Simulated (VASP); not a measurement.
# TaAl3 (I4/mmm) in VASP: a series of runs, part 2 of 2

VASP 6.6.1. Earlier steps stand in the parts before.

### 5 Single point, PBEsol (13.92 Å³/atom)

This run uses another cell than the first one, of 13.92 Å³/atom.

The input, INCAR:

```
PREC = Accurate ; ENCUT = 520
EDIFF = 1E-6 ; ISMEAR = 0
SIGMA = 0.15 ; LREAL = F
LASPH = T ; NELM = 80
ALGO = Fast ; ISIF = 2
LWAVE = F ; LCHARG = T
GGA = PS ; LELF = T
LVHAR = T ; NBANDS = 18
```

The input, KPOINTS:

```
Automatic mesh
0
Gamma
  16 16 16
```

The input, POSCAR:

```
TaAl3
1.0
   -1.7712766959      1.7712766959      4.4374023786
    1.7712766959     -1.7712766959      4.4374023786
    1.7712766959      1.7712766959     -4.4374023786
Ta Al
1 3
Direct
    0.5000000000      0.5000000000      0.0000000000
    0.0000000000      0.0000000000      0.0000000000
    0.7500000000      0.2500000000      0.5000000000
    0.2500000000      0.7500000000      0.5000000000
```

Potentials or basis: VASP PAW PBE potentials, release 64 (Ta_pv, Al).

On the command line:

```console
$ cat potpaw_PBE.64/Ta_pv/POTCAR potpaw_PBE.64/Al/POTCAR > POTCAR
$ mpirun -np 1 vasp_std > vasp.out
```

OUTCAR:

```text
PREC = Accurate
   ENCUT = 520
   EDIFF = 1E-6
   ISMEAR = 0
   LREAL = F
   LASPH = T
   NELM = 80
   ISIF = 2
   GGA = PS

 ion  position               nearest neighbor table
   1  0.500  0.500  0.000-   2 2.50   2 2.50   2 2.50   2 2.50   4 2.84   4 2.84   3 2.84   3 2.84
                             4 2.84   3 2.84   4 2.84   3 2.84
   2  0.000  0.000  0.000-   1 2.50   1 2.50   1 2.50   1 2.50   3 2.84   3 2.84   4 2.84   4 2.84
                             4 2.84   3 2.84   4 2.84   3 2.84
   3  0.750  0.250  0.500-   4 2.50   4 2.50   4 2.50   4 2.50   1 2.84   1 2.84   2 2.84   2 2.84
                             2 2.84   1 2.84   2 2.84   1 2.84
   4  0.250  0.750  0.500-   3 2.50   3 2.50   3 2.50   3 2.50   2 2.84   2 2.84   1 2.84   1 2.84
                             2 2.84   1 2.84   2 2.84   1 2.84

  LATTYP: Found a body centered tetragonal cell.
 ALAT       =     3.5425533918
 C/A-ratio  =     2.5052000000

  Lattice vectors:

 A1 = (  -1.7712766959,   1.7712766959,   4.4374023786)
 A2 = (   1.7712766959,  -1.7712766959,   4.4374023786)
 A3 = (   1.7712766959,   1.7712766959,  -4.4374023786)

Analysis of symmetry for initial positions (statically):
=====================================================================
 Subroutine PRICEL returns:
 Original cell was already a primitive cell.

 Routine SETGRP: Setting up the symmetry group for a
 body centered tetragonal supercell.

 Subroutine GETGRP returns: Found 16 space group operations
 (whereof 16 operations were pure point group operations)
 out of a pool of 16 trial point group operations.

The static configuration has the point symmetry D_4h.

Analysis of symmetry for dynamics (positions and initial velocities):
=====================================================================
 Subroutine PRICEL returns:
 Original cell was already a primitive cell.

 Routine SETGRP: Setting up the symmetry group for a
 body centered tetragonal supercell.

 Subroutine GETGRP returns: Found 16 space group operations
 (whereof 16 operations were pure point group operations)
 out of a pool of 16 trial point group operations.

[... 128 lines left out ...]
   LORBIT       =      0    0 simple, 1 ext, 2 COOP (PROOUT), +10 PAW based schemes
   GGA     = PS    functional components
   LHFCALC =     F    Hartree Fock is set to
   AEXX    =    0.0000 exact exchange contribution
   IVDW    =     0    specifies the selected vdW correction
   LEPSILON=     F    determine dielectric tensor
   LRPA    =     F    only Hartree local field effects (RPA)
 non-spin polarized calculation
 RMM-DIIS sequential band-by-band and
 Gauss-broadening in eV      SIGMA  =   0.15
  energy-cutoff  :      520.00
  volume of cell :       55.69
 maximum number of plane-waves:      1541
 NGX is ok and might be reduce to    40
   NGX = 19   NGY = 19   NGZ = 19

 number of electron      20.0000001 magnetization

 Free energy of the ion-electron system (eV)
  ---------------------------------------------------
  ext. energy  EPLUGINS =         0.00000000
  ---------------------------------------------------
  free energy    TOTEN  =       -25.14996888 eV

  energy without entropy =      -25.14052009  energy(sigma->0) =      -25.14524448

 E-fermi :   9.3894     XC(G=0): -11.7267

 val. band max:        9.3854474059   @ k =  -0.1875   0.4375   0.1875
 cond. band min:       9.4049433394   @ k =  -0.2500   0.4375   0.2500
 fundamental gap:      0.0194959335
 Fermi energy:         9.3893703236

 k-point     1 :       0.0000    0.0000    0.0000
  band No.  band energies     occupation
      1     -24.6335      2.00000
      2     -24.6335      2.00000
      3     -24.5605      2.00000
      4      -2.4447      2.00000
      5       3.9792      2.00000
      6       5.2213      2.00000
[... 481 lines left out ...]
      5       4.0873      2.00000
      6       5.1427      2.00000
[... 10 lines left out ...]
     17      14.6146      0.00000
     18      17.5184      0.00000

 [... further k-points ...]

------------------------ aborting loop because EDIFF is reached ----------------------------------------

  FORCE on cell =-STRESS in cart. coord.  units (eV):
  Direction    XX          YY          ZZ          XY          YZ          ZX
  --------------------------------------------------------------------------------------
  -------------------------------------------------------------------------------------
  Total       12.5798091     12.5798091     -1.6756270      0.0000000     -0.0000000     -0.0000000
  in kB      361.9286925    361.9286925    -48.2087977      0.0000000     -0.0000000     -0.0000000
  external PRESSURE =     225.2161957 kB  Pullay stress =       0.0000000 kB

 VOLUME and BASIS-vectors are now :
 -----------------------------------------------------------------------------
  energy-cutoff  :      520.00
  volume of cell :       55.69
      direct lattice vectors                 reciprocal lattice vectors
    -1.771276696  1.771276696  4.437402379     0.000000000  0.282282266  0.112678535
     1.771276696 -1.771276696  4.437402379     0.282282266  0.000000000  0.112678535
     1.771276696  1.771276696 -4.437402379     0.282282266  0.282282266  0.000000000

 POSITION                                       TOTAL-FORCE (eV/Angst)
 -----------------------------------------------------------------------------------
      0.00000      0.00000      4.43740        -0.000000     -0.000000      0.000000
      0.00000      0.00000      0.00000        -0.000000     -0.000000      0.000000
      0.00000      1.77128      2.21870         0.000000     -0.000000      0.000000
      1.77128      0.00000      2.21870         0.000000      0.000000     -0.000000
 -----------------------------------------------------------------------------------
    total drift:                               -0.000000     -0.000000      0.000000

  FREE ENERGIE OF THE ION-ELECTRON SYSTEM (eV)
  ---------------------------------------------------
  free  energy   TOTEN  =       -25.1499688777 eV

  energy  without entropy=      -25.1405200873  energy(sigma->0) =      -25.14524448
```

Wall time 5.4 min (1 thread of AMD EPYC 9R45 (Zen 5), shared host); peak memory 0.47 GiB.

Results:

```yaml
Free_energy: -25.1500 eV
Pressure: 22.5 GPa
Band_gap_on_the_k_mesh: zero (bands 10 and 11 overlap by 0.99 eV)
```

Caveat: the stress differs along the axes, from -5 to 36 GPa; the PAW data sets were made with another functional, which shifts forces and pressure a little; spin-orbit coupling is left out, which moves the levels of the heavy elements.

### 6 Overview

| cell | gap on the mesh (eV) | pressure (GPa) |
| --- | --- | --- |
| a = 4.909 Å, angles 138.0, 138.0, 60.9°, 4 atoms | none | 35.9 |
| a = 4.756 Å, angles 135.4, 135.4, 65.0°, 4 atoms | none | 34.6 |
| a = 4.652 Å, angles 131.3, 131.3, 71.4°, 4 atoms | none | 20.9 |
| a = 5.096 Å, angles 139.3, 139.3, 58.9°, 4 atoms | none | 22.5 |

Alike in all rows: task single point; level PBEsol; potentials or basis VASP PAW PBE potentials, release 64 (Ta_pv, Al); no spin polarisation; k mesh 16 × 16 × 16; cutoff (eV) 520; smearing gaussian 0.15 eV.

Caveats: the PAW data sets were made with another functional, which shifts forces and pressure a little; spin-orbit coupling is left out, which moves the levels of the heavy elements; the stress differs along the axes, from 15 to 46 GPa (at least some runs); the cell stands under pressure (at least some runs); the stress differs along the axes, from 11 to 41 GPa (at least some runs); the stress differs along the axes, from -5 to 36 GPa (at least some runs).

Absolute energies hang on the potentials; compare differences alone.
